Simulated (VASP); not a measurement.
# MgSe in VASP: notebook

Runs on MgSe. Level: PBE. Tasks: single point.

Everything below comes from runs of VASP 6.6.1. Logs are shortened: lines on timing, memory, paths and dates and some standing lists are left out, and cuts for length are marked.

## 1. The cell of the first run

Symmetry: Fm-3m, No. 225, cubic system. Conventional cell: a = 5.451 Å, b = 5.451 Å, c = 5.451 Å, α = 90.00°, β = 90.00°, γ = 90.00°. Se (site symmetry m-3m) has 6 Mg at 2.73 Å within 3.6 Å. Mg (site symmetry m-3m) has 6 Se at 2.73 Å within 3.6 Å.

## 2. Single point, PBE

Input file INCAR:

```
PREC = Accurate
ENCUT = 600
EDIFF = 1E-6
ISMEAR = 1
SIGMA = 0.1
LREAL = False
LASPH = True
NELM = 120
ALGO = Normal
ISIF = 2
LWAVE = False
LCHARG = True
GGA = PE
LELF = True
LVHAR = True
NBANDS = 11
GGA_COMPAT = False
```

Input file KPOINTS:

```
Automatic mesh
0
Gamma
  7 7 7
```

Input file POSCAR:

```
MgSe
1.0
    0.0000000000      2.7255000000      2.7255000000
    2.7255000000      0.0000000000      2.7255000000
    2.7255000000      2.7255000000      0.0000000000
Se Mg
1 1
Direct
    0.5000000000      0.5000000000      0.5000000000
    0.0000000000      0.0000000000      0.0000000000
```

Potentials or basis: VASP PAW PBE potentials, release 64 (Se, Mg).

Started as:

```bash
$ cat potpaw_PBE.64/Se/POTCAR potpaw_PBE.64/Mg/POTCAR > POTCAR
$ mpirun -np 1 vasp_std > vasp.out
```

OUTCAR:

```text
PREC = Accurate
   ENCUT = 600
   EDIFF = 1E-6
   ISMEAR = 1
   LREAL = False
   LASPH = True
   NELM = 120
   ISIF = 2
   GGA = PE

 ion  position               nearest neighbor table
   1  0.500  0.500  0.500-   2 2.73   2 2.73   2 2.73   2 2.73   2 2.73   2 2.73
   2  0.000  0.000  0.000-   1 2.73   1 2.73   1 2.73   1 2.73   1 2.73   1 2.73

  LATTYP: Found a face centered cubic cell.
 ALAT       =     5.4510000000

  Lattice vectors:

 A1 = (   0.0000000000,   2.7255000000,   2.7255000000)
 A2 = (   2.7255000000,   0.0000000000,   2.7255000000)
 A3 = (   2.7255000000,   2.7255000000,   0.0000000000)

Analysis of symmetry for initial positions (statically):
=====================================================================
 Subroutine PRICEL returns:
 Original cell was already a primitive cell.

 Routine SETGRP: Setting up the symmetry group for a
 face centered cubic supercell.

 Subroutine GETGRP returns: Found 48 space group operations
 (whereof 48 operations were pure point group operations)
 out of a pool of 48 trial point group operations.

The static configuration has the point symmetry O_h .

Analysis of symmetry for dynamics (positions and initial velocities):
=====================================================================
 Subroutine PRICEL returns:
 Original cell was already a primitive cell.

 Routine SETGRP: Setting up the symmetry group for a
 face centered cubic supercell.

 Subroutine GETGRP returns: Found 48 space group operations
 (whereof 48 operations were pure point group operations)
 out of a pool of 48 trial point group operations.

The dynamic configuration has the point symmetry O_h .

 Subroutine INISYM returns: Found 48 space group operations
 (whereof 48 operations are pure point group operations),
 and found     1 'primitive' translations

----------------------------------------------------------------------------------------

                                     Primitive cell

  volume of cell :      40.4919

  direct lattice vectors                    reciprocal lattice vectors
     0.000000000  2.725500000  2.725500000    -0.183452578  0.183452578  0.183452578
     2.725500000  0.000000000  2.725500000     0.183452578 -0.183452578  0.183452578
     2.725500000  2.725500000  0.000000000     0.183452578  0.183452578 -0.183452578

  length of vectors
     3.854439064  3.854439064  3.854439064     0.317749185  0.317749185  0.317749185

  position of ions in fractional coordinates (direct lattice)
     0.500000000  0.500000000  0.500000000
     0.000000000  0.000000000  0.000000000

  ion indices of the primitive-cell ions
[... 80 lines left out ...]
   PSTRESS=    0.0 pullay stress
   NELECT =       8.0000    total number of electrons
   NUPDOWN=      -1.0000    fix difference up-down
   EMIN   =  10.00;   EMAX   =-10.00  energy-range for DOS
   EFERMI =   0.00;   METHOD = LEGACY
   ISMEAR =     1;   SIGMA  =   0.10  broadening in eV -4-tet -1-fermi 0-gaus
   EFERMI_NEDOS =   21; number of points for ismear=-14 and -15
   IALGO  =     38    algorithm
   IMIX   =      4    mixing-type and parameters
     AMIX     =   0.40;   BMIX     =  1.00
     AMIX_MAG =   1.60;   BMIX_MAG =  1.00
  volume/ion in A,a.u.               =      20.25       136.63
  Fermi-wavevector in a.u.,A,eV,Ry     =   0.953488  1.801831 12.369596  0.909140
  Thomas-Fermi vector in A             =   2.082148
   LORBIT       =      0    0 simple, 1 ext, 2 COOP (PROOUT), +10 PAW based schemes
   GGA     = PE    functional components
   LHFCALC =     F    Hartree Fock is set to
   AEXX    =    0.0000 exact exchange contribution
   IVDW    =     0    specifies the selected vdW correction
   LEPSILON=     F    determine dielectric tensor
   LRPA    =     F    only Hartree local field effects (RPA)
 non-spin polarized calculation
 Methfessel and Paxton  Order N= 1 SIGMA  =   0.10
  energy-cutoff  :      600.00
  volume of cell :       40.49
 maximum number of plane-waves:      1363
   NGX = 15   NGY = 15   NGZ = 15

 number of electron       8.0000000 magnetization

 Free energy of the ion-electron system (eV)
  ---------------------------------------------------
  ext. energy  EPLUGINS =         0.00000000
  ---------------------------------------------------
  free energy    TOTEN  =        -7.48228742 eV

  energy without entropy =       -7.48278551  energy(sigma->0) =       -7.48245345

 E-fermi :   3.2706     XC(G=0):  -9.4894

 val. band max:        3.2292744625   @ k =   0.0000   0.0000   0.0000
 cond. band min:       5.2416341421   @ k =   0.4286   0.4286   0.0000
 fundamental gap:      2.0123596796
 Fermi energy:         3.2706305247

 k-point     1 :       0.0000    0.0000    0.0000
  band No.  band energies     occupation
      1      -9.7149      2.00000
      2       3.2293      1.63801
      3       3.2293      1.63801
      4       3.2293      1.63801
      5       5.8261      0.00000
      6      10.6401      0.00000
      7      10.6401      0.00000
      8      10.6401      0.00000
      9      13.1985      0.00000
     10      13.1985      0.00000
     11      14.2072      0.00000
[... 253 lines left out ...]
 k-point    20 :      -0.2857    0.4286    0.1429
  band No.  band energies     occupation
      1      -8.2661      2.00000
      2      -0.2536      2.00000
      3      -0.2343      2.00000
      4       1.2401      2.00000
      5       7.3754      0.00000
      6       9.9639      0.00000
      7      10.9900      0.00000
      8      11.6423      0.00000
      9      14.9613      0.00000
     10      16.0741      0.00000
     11      19.1133      0.00000

------------------------ aborting loop because EDIFF is reached ----------------------------------------

  FORCE on cell =-STRESS in cart. coord.  units (eV):
  Direction    XX          YY          ZZ          XY          YZ          ZX
  --------------------------------------------------------------------------------------
  -------------------------------------------------------------------------------------
  Total        0.4826831      0.4826831      0.4826831     -0.0000000      0.0000000     -0.0000000
  in kB       19.0987122     19.0987122     19.0987122     -0.0000000      0.0000000     -0.0000000
  external PRESSURE =      19.0987122 kB  Pullay stress =       0.0000000 kB

 VOLUME and BASIS-vectors are now :
 -----------------------------------------------------------------------------
  energy-cutoff  :      600.00
  volume of cell :       40.49
      direct lattice vectors                 reciprocal lattice vectors
     0.000000000  2.725500000  2.725500000    -0.183452578  0.183452578  0.183452578
     2.725500000  0.000000000  2.725500000     0.183452578 -0.183452578  0.183452578
     2.725500000  2.725500000  0.000000000     0.183452578  0.183452578 -0.183452578

 POSITION                                       TOTAL-FORCE (eV/Angst)
 -----------------------------------------------------------------------------------
      2.72550      2.72550      2.72550        -0.000000     -0.000000      0.000000
      0.00000      0.00000      0.00000         0.000000      0.000000     -0.000000
 -----------------------------------------------------------------------------------
    total drift:                               -0.000000     -0.000000      0.000000

  FREE ENERGIE OF THE ION-ELECTRON SYSTEM (eV)
  ---------------------------------------------------
  free  energy   TOTEN  =        -7.4822874197 eV

  energy  without entropy=       -7.4827855082  energy(sigma->0) =       -7.48245345
```

OSZICAR:

```text
N       E                     dE             d eps       ncg     rms          rms(c)
DAV:   1     0.248740140390E+02    0.24874E+02   -0.35137E+03   440   0.643E+02
DAV:   2    -0.609441021883E+01   -0.30968E+02   -0.29198E+02   527   0.973E+01
DAV:   3    -0.777373770592E+01   -0.16793E+01   -0.16754E+01   554   0.247E+01
DAV:   4    -0.778235061454E+01   -0.86129E-02   -0.86125E-02   508   0.199E+00
DAV:   5    -0.778240001988E+01   -0.49405E-04   -0.49405E-04   497   0.156E-01    0.299E+00
DAV:   6    -0.752520721586E+01    0.25719E+00   -0.44922E-01   467   0.251E+00    0.189E+00
DAV:   7    -0.748273908592E+01    0.42468E-01   -0.20602E-01   500   0.183E+00    0.945E-01
DAV:   8    -0.748237209038E+01    0.36700E-03   -0.97123E-03   470   0.526E-01    0.255E-01
DAV:   9    -0.748228006455E+01    0.92026E-04   -0.27470E-04   500   0.896E-02    0.121E-01
DAV:  10    -0.748229053964E+01   -0.10475E-04   -0.13788E-04   482   0.502E-02    0.241E-02
DAV:  11    -0.748228720890E+01    0.33307E-05   -0.19242E-05   491   0.177E-02    0.658E-03
DAV:  12    -0.748228741970E+01   -0.21080E-06   -0.74619E-07   275   0.496E-03
   1 F= -.74822874E+01 E0= -.74824534E+01  d E =0.498088E-03
```

stdout:

```text
POSCAR found type information on POSCAR SeMg
 POSCAR found :  2 types and       2 ions
 scaLAPACK will be used
 LDA part: xc-table for (Slater+PW92), standard interpolation
 POSCAR, INCAR and KPOINTS ok, starting setup
 FFT: planning ... GRIDC
 FFT: planning ... GRID_SOFT
 FFT: planning ... GRID
 WAVECAR not read
 entering main loop
```

Run time: 14 s. Hardware: 1 thread of AMD EPYC 7R43 (Zen 3), shared host; peak memory 0.13 GiB.

What came out:

```yaml
Free_energy: -7.4823 eV
Pressure: 1.9 GPa
Band_gap_on_the_k_mesh: 2.01 eV (least direct gap 2.60 eV)
```

Caveat: an odd mesh through Γ misses points on the zone boundary, where band edges can lie. PBE gaps usually lie below the measured ones, often by a third to a half.

(Continued in part 2 of 2.)
